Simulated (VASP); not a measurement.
# YTe (I4/mmm) in VASP: notebook

YTe is run at these levels: PBEsol; tasks: single point.

Everything below comes from runs of VASP 6.6.1. Logs are shortened: lines on timing, memory, paths and dates and some standing lists are left out, and cuts for length are marked.

## Step 1: The cell of the first run

It takes space group I4/mmm (No. 139, tetragonal). Conventional cell: a = 3.965 Å, b = 3.965 Å, c = 6.095 Å, α = 90.00°, β = 90.00°, γ = 90.00°. Within 3.7 Å of Y (site symmetry 4/mmm) lie 6 Te at 2.80 to 3.05 Å. Te (site symmetry 4/mmm) has 6 Y at 2.80 to 3.05 Å within 3.7 Å.

## Step 2: Single point, PBEsol (strain -0.080 along x and y, +0.000 along z)

INCAR reads:

```
SYSTEM = YTe
PREC = Accurate
ENCUT = 520
EDIFF = 1E-6
ISMEAR = 0
SIGMA = 0.15
LREAL = .FALSE.
LASPH = .TRUE.
NELM = 100
ALGO = Normal
ISIF = 2
LWAVE = .FALSE.
LCHARG = .FALSE.
GGA = PS
NBANDS = 16
```

KPOINTS reads:

```
regular mesh
0
G
  14 14 14
  0 0 0
```

POSCAR reads:

```
YTe
1.0
    0.0000000000      2.8037000000      3.0475000000
    2.8037000000      0.0000000000      3.0475000000
    2.8037000000      2.8037000000      0.0000000000
Y Te
1 1
Direct
    0.0000000000      0.0000000000      0.0000000000
    0.5000000000      0.5000000000      0.5000000000
```

Potentials or basis: VASP PAW PBE potentials, release 64 (Y_sv, Te).

On the command line:

```bash
cat potpaw_PBE.64/Y_sv/POTCAR potpaw_PBE.64/Te/POTCAR > POTCAR
mpirun -np 1 vasp_std > vasp.out
```

OUTCAR:

```text
SYSTEM = YTe
   PREC = Accurate
   ENCUT = 520
   EDIFF = 1E-6
   ISMEAR = 0
   LREAL = .FALSE.
   LASPH = .TRUE.
   NELM = 100
   ISIF = 2
   GGA = PS

 ion  position               nearest neighbor table
   1  0.000  0.000  0.000-   2 2.80   2 2.80   2 2.80   2 2.80   2 3.05   2 3.05
   2  0.500  0.500  0.500-   1 2.80   1 2.80   1 2.80   1 2.80   1 3.05   1 3.05

  LATTYP: Found a body centered tetragonal cell.
 ALAT       =     3.9650305648
 C/A-ratio  =     1.5371886548

  Lattice vectors:

 A1 = (  -2.8037000000,   0.0000000000,   3.0475000000)
 A2 = (   2.8037000000,   0.0000000000,   3.0475000000)
 A3 = (   0.0000000000,   2.8037000000,  -3.0475000000)

Analysis of symmetry for initial positions (statically):
=====================================================================
 Subroutine PRICEL returns:
 Original cell was already a primitive cell.

 Routine SETGRP: Setting up the symmetry group for a
 body centered tetragonal supercell.

 Subroutine GETGRP returns: Found 16 space group operations
 (whereof 16 operations were pure point group operations)
 out of a pool of 16 trial point group operations.

The static configuration has the point symmetry D_4h.

Analysis of symmetry for dynamics (positions and initial velocities):
=====================================================================
 Subroutine PRICEL returns:
 Original cell was already a primitive cell.

 Routine SETGRP: Setting up the symmetry group for a
 body centered tetragonal supercell.

 Subroutine GETGRP returns: Found 16 space group operations
 (whereof 16 operations were pure point group operations)
 out of a pool of 16 trial point group operations.

The dynamic configuration has the point symmetry D_4h.

 Subroutine INISYM returns: Found 16 space group operations
 (whereof 16 operations are pure point group operations),
 and found     1 'primitive' translations

----------------------------------------------------------------------------------------

                                     Primitive cell

  volume of cell :      47.9112

  direct lattice vectors                    reciprocal lattice vectors
     0.000000000  2.803700000  3.047500000    -0.178335771  0.178335771  0.164068909
     2.803700000  0.000000000  3.047500000     0.178335771 -0.178335771  0.164068909
     2.803700000  2.803700000  0.000000000     0.178335771  0.178335771 -0.164068909

  length of vectors
     4.141013154  4.141013154  3.965030565     0.300875225  0.300875225  0.300875225

  position of ions in fractional coordinates (direct lattice)
     0.000000000  0.000000000  0.000000000
     0.500000000  0.500000000  0.500000000

  ion indices of the primitive-cell ions
   primitive index   ion index
                 1           1
                 2           2

----------------------------------------------------------------------------------------

 KPOINTS: regular mesh

Automatic generation of k-mesh.
 Grid dimensions read from file:
 generate k-points for:   14   14   14

 Generating k-lattice:

  Cartesian coordinates                     Fractional coordinates (reciprocal lattice)
    -0.012738269  0.012738269  0.011719208     0.071428571 -0.000000000  0.000000000
     0.012738269 -0.012738269  0.011719208    -0.000000000  0.071428571  0.000000000
     0.012738269  0.012738269 -0.011719208     0.000000000  0.000000000  0.071428571

  Length of vectors
     0.021491088  0.021491088  0.021491088

  Shift w.r.t. Gamma in fractional coordinates (k-lattice)
     0.000000000  0.000000000  0.000000000

 Subroutine IBZKPT returns following result:
 ===========================================

 Found    244 irreducible k-points:

 Following reciprocal coordinates:
            Coordinates               Weight
  0.000000  0.000000  0.000000      1.000000
  0.071429  0.000000  0.000000      8.000000
  0.142857  0.000000  0.000000      8.000000
  0.214286  0.000000  0.000000      8.000000
  0.285714  0.000000  0.000000      8.000000
  0.357143  0.000000  0.000000      8.000000
[... 16 lines left out ...]
  0.214286  0.142857  0.000000      8.000000
  0.285714  0.142857  0.000000      8.000000
 [... further k-points ...]
   k-points           NKPTS =    244   k-points in BZ     NKDIM =    244   number of bands    NBANDS=     16
   number of dos      NEDOS =    301   number of ions     NIONS =      2
   total plane-waves  NPLWV =  30720
   dimension x,y,z NGX =    32 NGY =   32 NGZ =   30
   dimension x,y,z NGXF=    64 NGYF=   64 NGZF=   60
   ions per type =               1   1
   NGX,Y,Z   is equivalent  to a cutoff of  12.85, 12.85, 12.58 a.u.
   NGXF,Y,Z  is equivalent  to a cutoff of  25.69, 25.69, 25.16 a.u.
 SYSTEM =  YTe
   PREC   = accura    normal or accurate (medium, high low for compatibility)
   ISTART =      0    job   : 0-new  1-cont  2-samecut
   ICHARG =      2    charge: 1-file 2-atom 10-const
   ISPIN  =      1    spin polarized calculation?
   LNONCOLLINEAR =      F non collinear calculations
   LSORBIT =      F    spin-orbit coupling
   LASPH  =      T    aspherical Exc in radial PAW
   ENCUT  =  520.0 eV  38.22 Ry    6.18 a.u.   7.70  7.70  7.37*2*pi/ulx,y,z
   NELM   =    100;   NELMIN=  2; NELMDL= -5     # of ELM steps
   EDIFF  = 0.1E-05   stopping-criterion for ELM
   LREAL  =      F    real-space projection
[... 7 lines left out ...]
   TEBEG  =    0.0;   TEEND  =   0.0 temperature during run
   PSTRESS=    0.0 pullay stress
   NELECT =      17.0000    total number of electrons
   NUPDOWN=      -1.0000    fix difference up-down
   EMIN   =  10.00;   EMAX   =-10.00  energy-range for DOS
   EFERMI =   0.00;   METHOD = LEGACY
   ISMEAR =     0;   SIGMA  =   0.15  broadening in eV -4-tet -1-fermi 0-gaus
   EFERMI_NEDOS =   21; number of points for ismear=-14 and -15
   IALGO  =     38    algorithm
   IMIX   =      4    mixing-type and parameters
     AMIX     =   0.40;   BMIX     =  1.00
     AMIX_MAG =   1.60;   BMIX_MAG =  1.00
  volume/ion in A,a.u.               =      23.96       161.66
  Fermi-wavevector in a.u.,A,eV,Ry     =   1.158988  2.190169 18.276064  1.343253
  Thomas-Fermi vector in A             =   2.295585
   LORBIT       =      0    0 simple, 1 ext, 2 COOP (PROOUT), +10 PAW based schemes
   GGA     = PS    functional components
   LHFCALC =     F    Hartree Fock is set to
   AEXX    =    0.0000 exact exchange contribution
   IVDW    =     0    specifies the selected vdW correction
   LEPSILON=     F    determine dielectric tensor
   LRPA    =     F    only Hartree local field effects (RPA)
 non-spin polarized calculation
 Gauss-broadening in eV      SIGMA  =   0.15
  energy-cutoff  :      520.00
  volume of cell :       47.91
 maximum number of plane-waves:      1312
   NGX = 15   NGY = 15   NGZ = 15

 number of electron      17.0000000 magnetization

 Free energy of the ion-electron system (eV)
  ---------------------------------------------------
  ext. energy  EPLUGINS =         0.00000000
  ---------------------------------------------------
  free energy    TOTEN  =       -12.54231559 eV

  energy without entropy =      -12.53032022  energy(sigma->0) =      -12.53631791

 E-fermi :   8.3735     XC(G=0): -10.7739

 val. band max:        8.3699297676   @ k =   0.2857   0.0000   0.0714
 cond. band min:       8.3762588699   @ k =   0.5000   0.0714   0.2143
 fundamental gap:      0.0063291022
 Fermi energy:         8.3735476255

 k-point     1 :       0.0000    0.0000    0.0000
  band No.  band energies     occupation
      1     -34.7513      2.00000
      2     -14.8698      2.00000
      3     -14.8698      2.00000
      4     -14.8059      2.00000
      5      -5.5075      2.00000
      6       6.2513      2.00000
[... 8 lines left out ...]
     15      13.5763      0.00000
     16      19.1500      0.00000

 k-point     2 :       0.0714    0.0000    0.0000
  band No.  band energies     occupation
      1     -34.7504      2.00000
      2     -14.8843      2.00000
      3     -14.8688      2.00000
      4     -14.8100      2.00000
      5      -5.4373      2.00000
      6       5.8550      2.00000
[... 8 lines left out ...]
     15      13.8108      0.00000
     16      18.4230      0.00000

 k-point     3 :       0.1429    0.0000    0.0000
  band No.  band energies     occupation
      1     -34.7479      2.00000
      2     -14.9278      2.00000
      3     -14.8660      2.00000
      4     -14.8180      2.00000
      5      -5.2347      2.00000
      6       4.9384      2.00000
[... 8 lines left out ...]
     15      14.4344      0.00000
     16      17.3231      0.00000

 k-point     4 :       0.2143    0.0000    0.0000
  band No.  band energies     occupation
      1     -34.7443      2.00000
      2     -14.9923      2.00000
      3     -14.8620      2.00000
      4     -14.8261      2.00000
      5      -4.9232      2.00000
      6       3.9105      2.00000
[... 8 lines left out ...]
     15      15.0984      0.00000
     16      16.6331      0.00000

 k-point     5 :       0.2857    0.0000    0.0000
  band No.  band energies     occupation
      1     -34.7403      2.00000
      2     -15.0633      2.00000
      3     -14.8576      2.00000
      4     -14.8336      2.00000
      5      -4.5426      2.00000
      6       2.9502      2.00000
[... 8 lines left out ...]
     15      15.5708      0.00000
     16      16.4005      0.00000

 k-point     6 :       0.3571    0.0000    0.0000
  band No.  band energies     occupation
      1     -34.7366      2.00000
      2     -15.1259      2.00000
      3     -14.8535      2.00000
      4     -14.8400      2.00000
      5      -4.1534      2.00000
      6       2.1469      2.00000
[... 8 lines left out ...]
     15      14.8427      0.00000
     16      15.7720      0.00000

 k-point     7 :       0.4286    0.0000    0.0000
  band No.  band energies     occupation
      1     -34.7341      2.00000
      2     -15.1685      2.00000
      3     -14.8507      2.00000
      4     -14.8442      2.00000
      5      -3.8451      2.00000
      6       1.5924      2.00000
[... 8 lines left out ...]
     15      14.2874      0.00000
     16      15.5979      0.00000

 k-point     8 :       0.5000    0.0000    0.0000
  band No.  band energies     occupation
      1     -34.7332      2.00000
      2     -15.1835      2.00000
      3     -14.8497      2.00000
      4     -14.8457      2.00000
      5      -3.7242      2.00000
      6       1.3899      2.00000
[... 8 lines left out ...]
     15      14.4397      0.00000
     16      15.8624      0.00000

 k-point     9 :       0.0714    0.0714    0.0000
  band No.  band energies     occupation
      1     -34.7504      2.00000
      2     -14.8730      2.00000
      3     -14.8730      2.00000
      4     -14.8178      2.00000
      5      -5.4416      2.00000
      6       5.4706      2.00000
[... 8 lines left out ...]
     15      13.8253      0.00000
     16      18.3579      0.00000
[... 172 lines left out ...]
 k-point    19 :      -0.2143    0.0714    0.0000
  band No.  band energies     occupation
      1     -34.7419      2.00000
      2     -15.0399      2.00000
      3     -14.8519      2.00000
      4     -14.8323      2.00000
      5      -4.6985      2.00000
      6       3.4075      2.00000
[... 8 lines left out ...]
     15      15.3547      0.00000
     16      16.7871      0.00000

 k-point    20 :      -0.1429    0.0714    0.0000
  band No.  band energies     occupation
      1     -34.7457      2.00000
      2     -14.9746      2.00000
      3     -14.8571      2.00000
      4     -14.8217      2.00000
      5      -5.0420      2.00000
      6       4.3626      2.00000
[... 8 lines left out ...]
     15      14.8860      0.00000
     16      17.2277      0.00000

 k-point    21 :      -0.0714    0.0714    0.0000
  band No.  band energies     occupation
      1     -34.7488      2.00000
      2     -14.9196      2.00000
      3     -14.8631      2.00000
      4     -14.8127      2.00000
      5      -5.2988      2.00000
      6       5.3008      2.00000
[... 8 lines left out ...]
     15      14.2259      0.00000
     16      17.8825      0.00000

 k-point    22 :       0.1429    0.1429    0.0000
  band No.  band energies     occupation
      1     -34.7477      2.00000
      2     -14.8821      2.00000
      3     -14.8821      2.00000
      4     -14.8501      2.00000
      5      -5.2635      2.00000
      6       4.3500      2.00000
[... 8 lines left out ...]
     15      14.5130      0.00000
     16      16.7948      0.00000

 k-point    23 :       0.2143    0.1429    0.0000
  band No.  band energies     occupation
      1     -34.7454      2.00000
      2     -14.9153      2.00000
      3     -14.8861      2.00000
      4     -14.8569      2.00000
      5      -5.0973      2.00000
      6       3.8220      2.00000
[... 8 lines left out ...]
     15      15.0825      0.00000
     16      15.7981      0.00000

 k-point    24 :       0.2857    0.1429    0.0000
  band No.  band energies     occupation
      1     -34.7420      2.00000
      2     -14.9748      2.00000
      3     -14.8861      2.00000
      4     -14.8588      2.00000
      5      -4.8336      2.00000
      6       3.2892      2.00000
[... 8 lines left out ...]
     15      14.9786      0.00000
     16      15.8999      0.00000

 [... further k-points ...]
[... 5 lines left out ...]
  --------------------------------------------------------------------------------------
  -------------------------------------------------------------------------------------
  Total        7.5584490      7.5584490      0.5344001      0.0000000     -0.0000000      0.0000000
  in kB      252.7589125    252.7589125     17.8706490      0.0000000     -0.0000000      0.0000000
  external PRESSURE =     174.4628247 kB  Pullay stress =       0.0000000 kB

 VOLUME and BASIS-vectors are now :
 -----------------------------------------------------------------------------
  energy-cutoff  :      520.00
  volume of cell :       47.91
      direct lattice vectors                 reciprocal lattice vectors
     0.000000000  2.803700000  3.047500000    -0.178335771  0.178335771  0.164068909
     2.803700000  0.000000000  3.047500000     0.178335771 -0.178335771  0.164068909
     2.803700000  2.803700000  0.000000000     0.178335771  0.178335771 -0.164068909

 POSITION                                       TOTAL-FORCE (eV/Angst)
 -----------------------------------------------------------------------------------
      0.00000      0.00000      0.00000         0.000000      0.000000      0.000000
      2.80370      2.80370      3.04750        -0.000000     -0.000000     -0.000000
 -----------------------------------------------------------------------------------
    total drift:                                0.000000     -0.000000     -0.000000

  FREE ENERGIE OF THE ION-ELECTRON SYSTEM (eV)
  ---------------------------------------------------
  free  energy   TOTEN  =       -12.5423155901 eV

  energy  without entropy=      -12.5303202243  energy(sigma->0) =      -12.53631791
```

Run time: 2.1 min. Hardware: 1 thread of Intel Xeon 8259CL, shared host; peak memory 0.36 GiB.

What came out:

```
Free energy            : -12.5423 eV
Pressure               : 17.4 GPa
Band gap on the k mesh : zero (an odd number of electrons rules out a gap without spin polarisation)
```

Stress tensor (GPa, compression positive):
```
25.28  0.00  0.00
 0.00 25.28  0.00
 0.00  0.00  1.79
```

Caveat: the cell differs from its parent crystal (strain -0.080 along x and y, +0.000 along z); the stress differs along the axes, from 2 to 25 GPa; the PAW data sets were made with another functional, which shifts forces and pressure a little; spin-orbit coupling is left out, which moves the levels of the heavy elements; an odd number of electrons without spin polarisation forces a metal; a magnetic or distorted state may lie lower.

## Step 3: Single point, PBEsol (strain -0.040 along x and y, -0.080 along z)

INCAR reads:

```
SYSTEM = YTe
PREC = Accurate
ENCUT = 520
EDIFF = 1E-6
ISMEAR = 0
SIGMA = 0.15
LREAL = .False.
LASPH = .True.
NELM = 60
ALGO = Normal
ISIF = 2
LWAVE = .False.
LCHARG = .False.
GGA = PS
NBANDS = 16
```

KPOINTS reads:

```
Automatic mesh
0
Gamma
  14 14 14
  0 0 0
```

POSCAR reads:

```
YTe
1.0
    0.0000000000      2.9256000000      2.8037000000
    2.9256000000      0.0000000000      2.8037000000
    2.9256000000      2.9256000000      0.0000000000
Y Te
1 1
Direct
    0.0000000000      0.0000000000      0.0000000000
    0.5000000000      0.5000000000      0.5000000000
```

Potentials or basis: VASP PAW PBE potentials, release 64 (Y_sv, Te).

On the command line:

```bash
cat potpaw_PBE.64/Y_sv/POTCAR potpaw_PBE.64/Te/POTCAR > POTCAR
mpirun -np 1 vasp_std > vasp.out
```

Run time: 3.1 min. Hardware: 1 thread of Intel Xeon 8259CL, shared host; peak memory 0.36 GiB.

It converged, with:

- Free energy: -12.6951 eV
- Pressure: 15.8 GPa
- Band gap on the k mesh: zero (an odd number of electrons rules out a gap without spin polarisation)

Stress tensor (GPa, compression positive):
```
11.16  0.00  0.00
 0.00 11.16  0.00
 0.00  0.00 25.21
```

Levels at points of the mesh, in eV from the Fermi level:
| k point | band 7 | band 8 | band 9 | band 10 | band 11 | band 12 |
| --- | --- | --- | --- | --- | --- | --- |
| (0.00, 0.00, 0.00) | -1.96 | -1.76 | -0.53 | -0.53 | -0.15 | 0.32 |
| (0.50, 0.00, 0.00) | -4.52 | -4.48 | 1.85 | 2.06 | 2.21 | 2.45 |
| (0.50, 0.50, 0.00) | -3.38 | -3.38 | -2.42 | 1.69 | 2.28 | 3.10 |
| (0.50, 0.00, 0.50) | -3.15 | -3.08 | -2.42 | 1.49 | 2.40 | 3.05 |

Caveat: the cell differs from its parent crystal (strain -0.040 along x and y, -0.080 along z); the stress differs along the axes, from 11 to 25 GPa; the PAW data sets were made with another functional, which shifts forces and pressure a little; spin-orbit coupling is left out, which moves the levels of the heavy elements; an odd number of electrons without spin polarisation forces a metal; a magnetic or distorted state may lie lower.
